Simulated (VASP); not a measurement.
**Band-edge properties of BeSe**

Aim: the gap of BeSe, the masses at its band edges and their response to strain. The start is a cell from a database of measured crystal structures.

Main program and level: VASP 6.6.1; LDA; plane waves and PAW (Be, Se), in the first sound run; inputs show where later runs differ.

The database entry behind the starting cell differs from later determinations by our own check (about 1.3 % short), so it need not match the best structure at ambient conditions.

### 1. Set-up

Symmetry: F-43m, No. 216, cubic system. The conventional cell has a = 5.070 Å, b = 5.070 Å, c = 5.070 Å, α = 90.00°, β = 90.00°, γ = 90.00°. Be has 4 Se at 2.20 Å nearest. Nearest to Se lie 4 Be at 2.20 Å. Farther neighbours and most contacts between anions are not listed.

Structure file:

```cif
data_structure
_symmetry_space_group_name_H-M 'F-43m'
_symmetry_Int_Tables_number 216
_cell_length_a 5.0700
_cell_length_b 5.0700
_cell_length_c 5.0700
_cell_angle_alpha 90.000
_cell_angle_beta 90.000
_cell_angle_gamma 90.000
_cell_volume 130.32
loop_
_atom_site_label
_atom_site_type_symbol
_atom_site_symmetry_multiplicity
_atom_site_Wyckoff_symbol
_atom_site_fract_x
_atom_site_fract_y
_atom_site_fract_z
_atom_site_occupancy
Be1 Be 4 a 0.00000 0.00000 0.00000 1
Se1 Se 4 d 0.25000 0.25000 0.75000 1
```

### 2. Relaxation of the atoms

The cell is kept as given; the atoms are relaxed first, so that no residual force shifts the band edges.

Contents of INCAR:

```
SYSTEM = BeSe
PREC = Accurate
ENCUT = 400
EDIFF = 1E-06
NELM = 100
ISMEAR = 0
SIGMA = 0.02
LREAL = .FALSE.
ALGO = Normal
GGA = CA
NBANDS = 10
LORBIT = 11
LWAVE = .FALSE.
LCHARG = .FALSE.
KPAR = 4
IBRION = 2
NSW = 40
ISIF = 2
EDIFFG = -0.005
```

Contents of POSCAR:

```
BeSe
1.0
    0.0000000000      2.5350000000      2.5350000000
    2.5350000000      0.0000000000      2.5350000000
    2.5350000000      2.5350000000      0.0000000000
Be Se
1 1
Direct
    0.0000000000      0.0000000000      0.0000000000
    0.2500000000      0.2500000000      0.2500000000
```

Contents of KPOINTS:

```
Automatic mesh
0
Gamma
10 10 10
0 0 0
```

Potentials, in the order of the species: Be and Se (LDA family, release 64).

Command:

```sh
mpirun -np 4 vasp_std
```

The runs that follow: bands on a dense mesh; effective masses; bands with spin-orbit coupling; effective masses with spin-orbit coupling; dielectric tensor, Born charges and zone-centre modes; bands on the mesh of the strain series; strained cell, atoms relaxed, strain hydrostatic -0.5 %; bands of the strained cell, strain hydrostatic -0.5 %; strained cell, atoms relaxed, strain hydrostatic 0.5 %; bands of the strained cell, strain hydrostatic 0.5 %; strained cell, atoms relaxed, strain along x -0.5 %; bands of the strained cell, strain along x -0.5 %; strained cell, atoms relaxed, strain along x 0.5 %; bands of the strained cell, strain along x 0.5 %; deformation of the gap; orbitals for bands with HSE06; bands with HSE06.

Before running: what should come out for the gap, LDA; and gap, HSE06 without spin-orbit coupling?

In this F-43m structure, which need not be the stable phase, the LDA gap is 2.38 eV and indirect; the smallest direct gap is 4.52 eV. Spin-orbit coupling changes the gap by -0.15 eV. HSE06, on a coarser mesh, gives 3.40 eV, 1.03 eV more.

| Item | Value |
| --- | --- |
| gap, LDA | 2.38 eV |
| gap with spin-orbit coupling | 2.23 eV |
| gap, HSE06 without spin-orbit coupling | 3.40 eV |
| electron masses, over edge bands and x, y, z, with spin-orbit coupling | 0.26 to 0.83 electron masses |
| hole masses, over edge bands and x, y, z, with spin-orbit coupling | 0.27 to 0.42 electron masses |
| mean electronic dielectric constant | 6.13 |

The two step lengths give masses within 1 % of each other, so the edges are near parabolic along x, y and z; other directions were not tested. The strain series leaves spin-orbit coupling out, which changes how the degenerate top splits under uniaxial strain, so those slopes would differ with it. Stretching all axes by 0.5 % moves the gap by +33 meV. Where a small direct gap sets a mass, a semilocal functional that makes the gap too small makes the mass too light; phonons, excitons and temperature are left out.

Wall times in the study that this comes from, which may hold more runs than are used here (VASP, BeSe, 2 atoms, cutoff 400 eV), all on 4 MPI ranks of Intel Xeon 6975P-C (Granite Rapids), shared host:

| run | level | k-mesh | runs | wall time |
| --- | --- | --- | --- | --- |
| relaxation of atoms | LDA | 10×10×10 | 5 | 2.4 to 3.8 s each |
| SCF and bands | LDA | 14×14×14 | 1 | 9 s |
| SCF and bands | LDA | 10×10×10 | 6 | 2.6 to 8.8 s each |
| SCF and bands | LDA, spin-orbit | 10×10×10 | 2 | 14 to 23 s each |
| DFPT phonons and dielectric response | LDA | 14×14×14 | 1 | 88 s |
| SCF | PBE | 6×6×6 | 1 | 2.2 s |
| SCF and bands | HSE06 | 6×6×6 | 1 | 2.6 min |

[Lines on the potential files, build, host, timing and source positions are cut from VASP's logs without a mark.]

[Logs are printed without paths, hosts, clocks, repeated set-up lines and the standing remarks that a program may print on its own settings, such as how far it seeks lower states.]

[Hosts, paths, dates, database ids (printed as entryN), source tags and the programs' standing remarks are cut or masked in the printed files.]

[In band tables of VASP the shares of atoms and orbitals are scaled to a sum of 1 inside the atoms' spheres.]
